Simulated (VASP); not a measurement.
Here is a VASP 6.6.1 calculation.

Contents of POSCAR:

```
TiZn3
1.0
    3.7168030191      0.0000000000      0.0000000000
    0.0000000000      3.7168030191      0.0000000000
    0.0000000000      0.0000000000      3.7168030191
Ti Zn
1 3
Direct
    0.0000000000      0.0000000000      0.0000000000
    0.0000000000      0.5000000000      0.5000000000
    0.5000000000      0.0000000000      0.5000000000
    0.5000000000      0.5000000000      0.0000000000
```

The input INCAR.step1:

```
SYSTEM = TiZn3
PREC = Accurate
ENCUT = 520
ISMEAR = 0
SIGMA = 0.1
LREAL = .FALSE.
LASPH = .TRUE.
NELM = 60
NBANDS = 32
GGA = PE
ALGO = Normal
EDIFF = 1E-4
LWAVE = .TRUE.
LCHARG = .FALSE.
```

File INCAR.step2:

```
SYSTEM = TiZn3
PREC = Accurate
ENCUT = 520
EDIFF = 1E-7
ISMEAR = 0
SIGMA = 0.1
LREAL = .FALSE.
LASPH = .TRUE.
NELM = 60
ALGO = Normal
ISIF = 2
LWAVE = .FALSE.
LCHARG = .TRUE.
METAGGA = R2SCAN
LMIXTAU = .TRUE.
LELF = .TRUE.
LVHAR = .TRUE.
NBANDS = 32
ISTART = 1
```

Contents of KPOINTS:

```
Automatic mesh
0
G
  10 10 10
  0 0 0
```

Potentials or basis: VASP PAW PBE potentials, release 64 (Ti_sv, Zn).

The run is started by

```console
$ cat potpaw_PBE.64/Ti_sv/POTCAR potpaw_PBE.64/Zn/POTCAR > POTCAR
$ cp INCAR.step1 INCAR
$ mpirun -np 1 vasp_std > vasp.out
$ cp INCAR.step2 INCAR
$ mpirun -np 1 vasp_std > vasp.out
```

Task: What does it give for the band gap on the k mesh?

Result: Zero (bands 24 and 25 overlap by 2.61 eV).

Task: Estimate the pressure.

Result: 20.1 GPa.

Caveat: the cell stands under pressure; the PAW data sets were made with another functional, which shifts forces and pressure a little.

The r2SCAN single point behind this (4 atoms in its input) took 3.9 min of wall time on one MPI rank of Intel Xeon 6975P-C. The host was shared with other jobs, which can slow a run.
